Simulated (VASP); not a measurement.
# NaCd4As4 in VASP: a series of runs, part 2 of 2

VASP 6.6.1. The steps go on from the part before.

### Step 4. Relaxation of the atoms, RPBE+D3(BJ)

Contents of INCAR:

```
SYSTEM = NaCd4As4
  PREC = Accurate
  ENCUT = 520
  EDIFF = 1E-7
  ISMEAR = -1
  SIGMA = 0.05
  LREAL = .False.
  LASPH = .True.
  NELM = 60
  ALGO = Normal
  ISIF = 2
  LWAVE = .False.
  LCHARG = .False.
  LDIPOL = .True.
  IDIPOL = 3
  DIPOL = 0.5 0.5 0.500
  GGA = RP
  IVDW = 12
  IBRION = 2
  NSW = 40
  EDIFFG = -0.01
```

Contents of KPOINTS:

```
Automatic mesh
0
Gamma
  5 5 1
  0 0 0
```

Contents of POSCAR:

```
NaCd4As4
1.0
    4.4545970712      0.0000000000      0.0000000000
   -2.2272985356      3.8577942273      0.0000000000
    0.0000000000      0.0000000000     26.2270000000
As Cd Na
4 4 1
Selective dynamics
Direct
    0.6666666667      0.3333333333      0.2859648454  F F F
    0.3333333333      0.6666666667      0.4308281187  F F F
    0.6666666667      0.3333333333      0.5691718813  T T T
    0.3333333333      0.6666666667      0.7140351546  T T T
    0.3333333333      0.6666666667      0.3299533504  F F F
    0.6666666667      0.3333333333      0.4088381469  F F F
    0.3333333333      0.6666666667      0.5911618531  T T T
    0.6666666667      0.3333333333      0.6700466496  T T T
    0.0000000000      0.0000000000      0.5000000000  T T T
```

Potentials or basis: VASP PAW PBE potentials, release 64 (As, Cd, Na_pv).

Command:

```bash
cat potpaw_PBE.64/As/POTCAR potpaw_PBE.64/Cd/POTCAR potpaw_PBE.64/Na_pv/POTCAR > POTCAR
mpirun -np 1 vasp_std > vasp.out
```

OUTCAR:

```text
SYSTEM = NaCd4As4
   PREC = Accurate
   ENCUT = 520
   EDIFF = 1E-7
   ISMEAR = -1
   LREAL = .False.
   LASPH = .True.
   NELM = 60
   ISIF = 2
   GGA = RP
   IVDW = 12
   IBRION = 2
   NSW = 40
   EDIFFG = -0.01
 IVDW          = 12

 ion  position               nearest neighbor table
   1  0.667  0.333  0.286-   5 2.82   5 2.82   5 2.82   6 3.22
   2  0.333  0.667  0.431-   6 2.64   6 2.64   6 2.64   5 2.65
   3  0.667  0.333  0.569-   7 2.64   7 2.64   7 2.64   8 2.65
   4  0.333  0.667  0.714-   8 2.82   8 2.82   8 2.82   7 3.22
   5  0.333  0.667  0.330-   2 2.65   1 2.82   1 2.82   1 2.82   6 3.30   6 3.30   6 3.30
   6  0.667  0.333  0.409-   2 2.64   2 2.64   2 2.64   1 3.22   5 3.30   5 3.30   5 3.30
   7  0.333  0.667  0.591-   3 2.64   3 2.64   3 2.64   4 3.22   8 3.30   8 3.30   8 3.30
   8  0.667  0.333  0.670-   3 2.65   4 2.82   4 2.82   4 2.82   7 3.30   7 3.30   7 3.30
   9  0.000  0.000  0.500-

  LATTYP: Found a hexagonal cell.
 ALAT       =     4.4545970712
[... 436 lines left out ...]

 number of electron      75.0000010 magnetization

 dipolmoment           0.000000      0.000000     -0.026789 electrons x Angstroem

 Free energy of the ion-electron system (eV)
  ---------------------------------------------------
  ext. energy  EPLUGINS =         0.00000000
  ---------------------------------------------------
  free energy    TOTEN  =       -17.88311874 eV

  energy without entropy =      -17.84467913  energy(sigma->0) =      -17.86389894

 E-fermi :  -1.3716     XC(G=0):  -4.8315

 val. band max:       -1.3866354148   @ k =   0.2000   0.0000   0.0000
 cond. band min:      -1.1693361642   @ k =   0.4000   0.2000   0.0000
 fundamental gap:      0.2172992506
 Fermi energy:        -1.3715940235

 k-point     1 :       0.0000    0.0000    0.0000
  band No.  band energies     occupation
      1     -25.4269      2.00000
      2     -25.4269      2.00000
      3     -25.4225      2.00000
      4     -13.7978      2.00000
      5     -12.5650      2.00000
      6     -12.3750      2.00000
[... 229 lines left out ...]
     44       2.8631      0.00000
     45       3.1433      0.00000

------------------------ aborting loop because EDIFF is reached ----------------------------------------

 vacuum level on the upper side and lower side of the slab       (xc-potential included)        -0.157         0.119

 Edisp (eV)  -15.56336

 E6    (eV) :    -5.3408

 E8    (eV) :   -10.2226
[... 32 lines left out ...]
  FREE ENERGIE OF THE ION-ELECTRON SYSTEM (eV)
  ---------------------------------------------------
  free  energy   TOTEN  =       -33.4464824445 eV

  energy  without entropy=      -33.4080428344  energy(sigma->0) =      -33.42726264

 reached required accuracy - stopping structural energy minimisation

 vacuum level on the upper side and lower side of the slab         3.377         3.653
```

Run time: 48 min. Hardware: 1 thread of Intel Xeon 6975P-C (Granite Rapids), shared host; peak memory 0.67 GiB.

What came out:

```yaml
Free_energy: -33.4465 eV
Energy_gained_by_relaxing: 205.9 meV/atom
Ionic_steps: 34
Band_gap_on_the_k_mesh: none (metal or under the smearing width)
Dispersion_energy_per_atom: -1.729 eV
```

Step by step:
```csv
step,energy change (eV),largest force (eV/Å),pressure (GPa)
1,0.0000,1.5169,-4.85
2,-0.1696,1.5096,-4.87
3,-0.5002,1.4957,-4.70
4,-0.5088,1.4934,-4.49
5,-0.5175,1.4942,-4.59
6,-0.5648,1.4956,-4.42
7,-0.5944,1.4992,-4.12
8,-0.6290,1.5021,-4.10
9,-0.6861,1.5119,-3.99
10,-0.7472,1.5158,-4.11
11,-0.8578,1.5281,-4.38
12,-0.8476,1.5643,-4.55
13,-0.8836,1.5439,-4.53
14,-0.9271,1.5501,-4.49
15,-1.0497,1.5716,-4.36
16,-1.2666,1.6200,-3.98
17,-1.3783,2.2093,-2.30
18,-1.4032,1.7481,-3.48
19,-1.4451,1.8791,-2.98
20,-1.7288,1.9140,-2.29
21,-1.7829,1.9256,-1.73
22,-1.8174,1.8924,-1.62
23,-1.8420,1.9045,-1.70
24,-1.8475,1.8999,-1.75
25,-1.8511,1.8916,-1.85
26,-1.8516,1.8928,-1.92
27,-1.8521,1.8923,-1.89
28,-1.8525,1.8905,-1.91
29,-1.8530,1.8867,-1.94
30,-1.8531,1.8799,-1.95
31,-1.8532,1.8818,-1.95
32,-1.8532,1.8815,-1.96
33,-1.8532,1.8815,-1.96
34,-1.8532,1.8815,-1.96
```

Final structure:
```yaml
crystal:
  lattice:
    - [4.45460, 0.00000, 0.00000]
    - [-2.22730, 3.85779, 0.00000]
    - [0.00000, 0.00000, 26.22700]
  atoms:
    - { symbol: As, position: [0.66667, 0.33333, 0.28596] }
    - { symbol: As, position: [0.33333, 0.66667, 0.43083] }
    - { symbol: As, position: [0.66667, 0.33333, 0.51398] }
    - { symbol: As, position: [0.33333, 0.66667, 0.63889] }
    - { symbol: Cd, position: [0.33333, 0.66667, 0.32995] }
    - { symbol: Cd, position: [0.66667, 0.33333, 0.40884] }
    - { symbol: Cd, position: [0.33333, 0.66667, 0.53878] }
    - { symbol: Cd, position: [0.66667, 0.33333, 0.61856] }
    - { symbol: Na, position: [0.00000, 0.00000, 0.47326] }
```

Caveat: the PAW data sets were made with another functional, which shifts forces and pressure a little.

### Step 5. Relaxation of the atoms, RPBE+D4

Edit INCAR of step 4 so:

```diff
@@ -17,3 +17,3 @@
   GGA = RP
-  IVDW = 12
+  IVDW = 13
   IBRION = 2
```

KPOINTS is that of step 4.

POSCAR is that of step 4.

Command:

```bash
cat potpaw_PBE.64/As/POTCAR potpaw_PBE.64/Cd/POTCAR potpaw_PBE.64/Na_pv/POTCAR > POTCAR
mpirun -np 1 vasp_std > vasp.out
```

Run time: 29 min. Hardware: 1 thread of Intel Xeon 6975P-C (Granite Rapids), shared host; peak memory 0.66 GiB.

Results (log left out):

```
Free energy                : -24.0434 eV
Energy gained by relaxing  : 36.3 meV/atom
Ionic steps                : 26
Band gap on the k mesh     : none (metal or under the smearing width)
Dispersion energy per atom : -0.496 eV
```

Step by step:
```
step  energy change (eV)  largest force (eV/Å)  pressure (GPa)
   1              0.0000                0.8771           -0.81
   2             -0.1031                0.8762           -0.89
   3             -0.2698                0.8737           -0.96
   4             -0.2855                0.8767           -0.93
   5             -0.2858                0.8773           -0.93
   6             -0.3021                0.8743           -0.83
   7             -0.3077                0.8712           -0.71
   8             -0.3079                0.8716           -0.73
   9             -0.3135                0.8690           -0.70
  10             -0.3175                0.8638           -0.64
  11             -0.3175                0.8643           -0.64
  12             -0.3180                0.8641           -0.64
  13             -0.3190                0.8636           -0.62
  14             -0.3189                0.8628           -0.58
  15             -0.3192                0.8633           -0.60
  16             -0.3199                0.8641           -0.60
  17             -0.3215                0.8669           -0.60
  18             -0.3233                0.8722           -0.58
  19             -0.3236                0.8726           -0.58
  20             -0.3244                0.8739           -0.56
  21             -0.3256                0.8764           -0.53
  22             -0.3261                0.8813           -0.47
  23             -0.3262                0.8787           -0.50
  24             -0.3262                0.8790           -0.50
  25             -0.3263                0.8793           -0.50
  26             -0.3264                0.8804           -0.49
```

Final structure:
```
As Cd Na
1.0
     4.45460    0.00000    0.00000
    -2.22730    3.85779    0.00000
     0.00000    0.00000   26.22700
As Cd Na
4 4 1
Cartesian
  2.2273 1.2859 7.5000
  0.0000 2.5719 11.2993
  2.2273 1.2859 14.6572
  0.0000 2.5719 18.2795
  0.0000 2.5719 8.6537
  2.2273 1.2859 10.7226
  0.0000 2.5719 15.5150
  2.2273 1.2859 17.5783
  0.0000 0.0000 13.0512
```

Levels at points of the mesh, in eV from the Fermi level:
```
           k point  band 36  band 37  band 38  band 39  band 40  band 41
(0.00, 0.00, 0.00)     0.64     0.64     0.74     0.74     1.14     1.45
```

Caveat: the PAW data sets were made with another functional, which shifts forces and pressure a little.

### Step 6. The runs side by side

| level | gap on the mesh (eV) |
| --- | --- |
| RPBE | none |
| RPBE+D3 | none |
| RPBE+D3(BJ) | none |
| RPBE+D4 | none |

Alike in all rows: task relaxation of the atoms; potentials or basis VASP PAW PBE potentials, release 64 (As, Cd, Na_pv); no spin polarisation; cell atoms relaxed; k mesh 5 × 5 × 1; cutoff (eV) 520; smearing fermi-dirac 0.05 eV.

Caveats: the PAW data sets were made with another functional, which shifts forces and pressure a little.

Absolute energies hang on the potentials; compare differences alone.
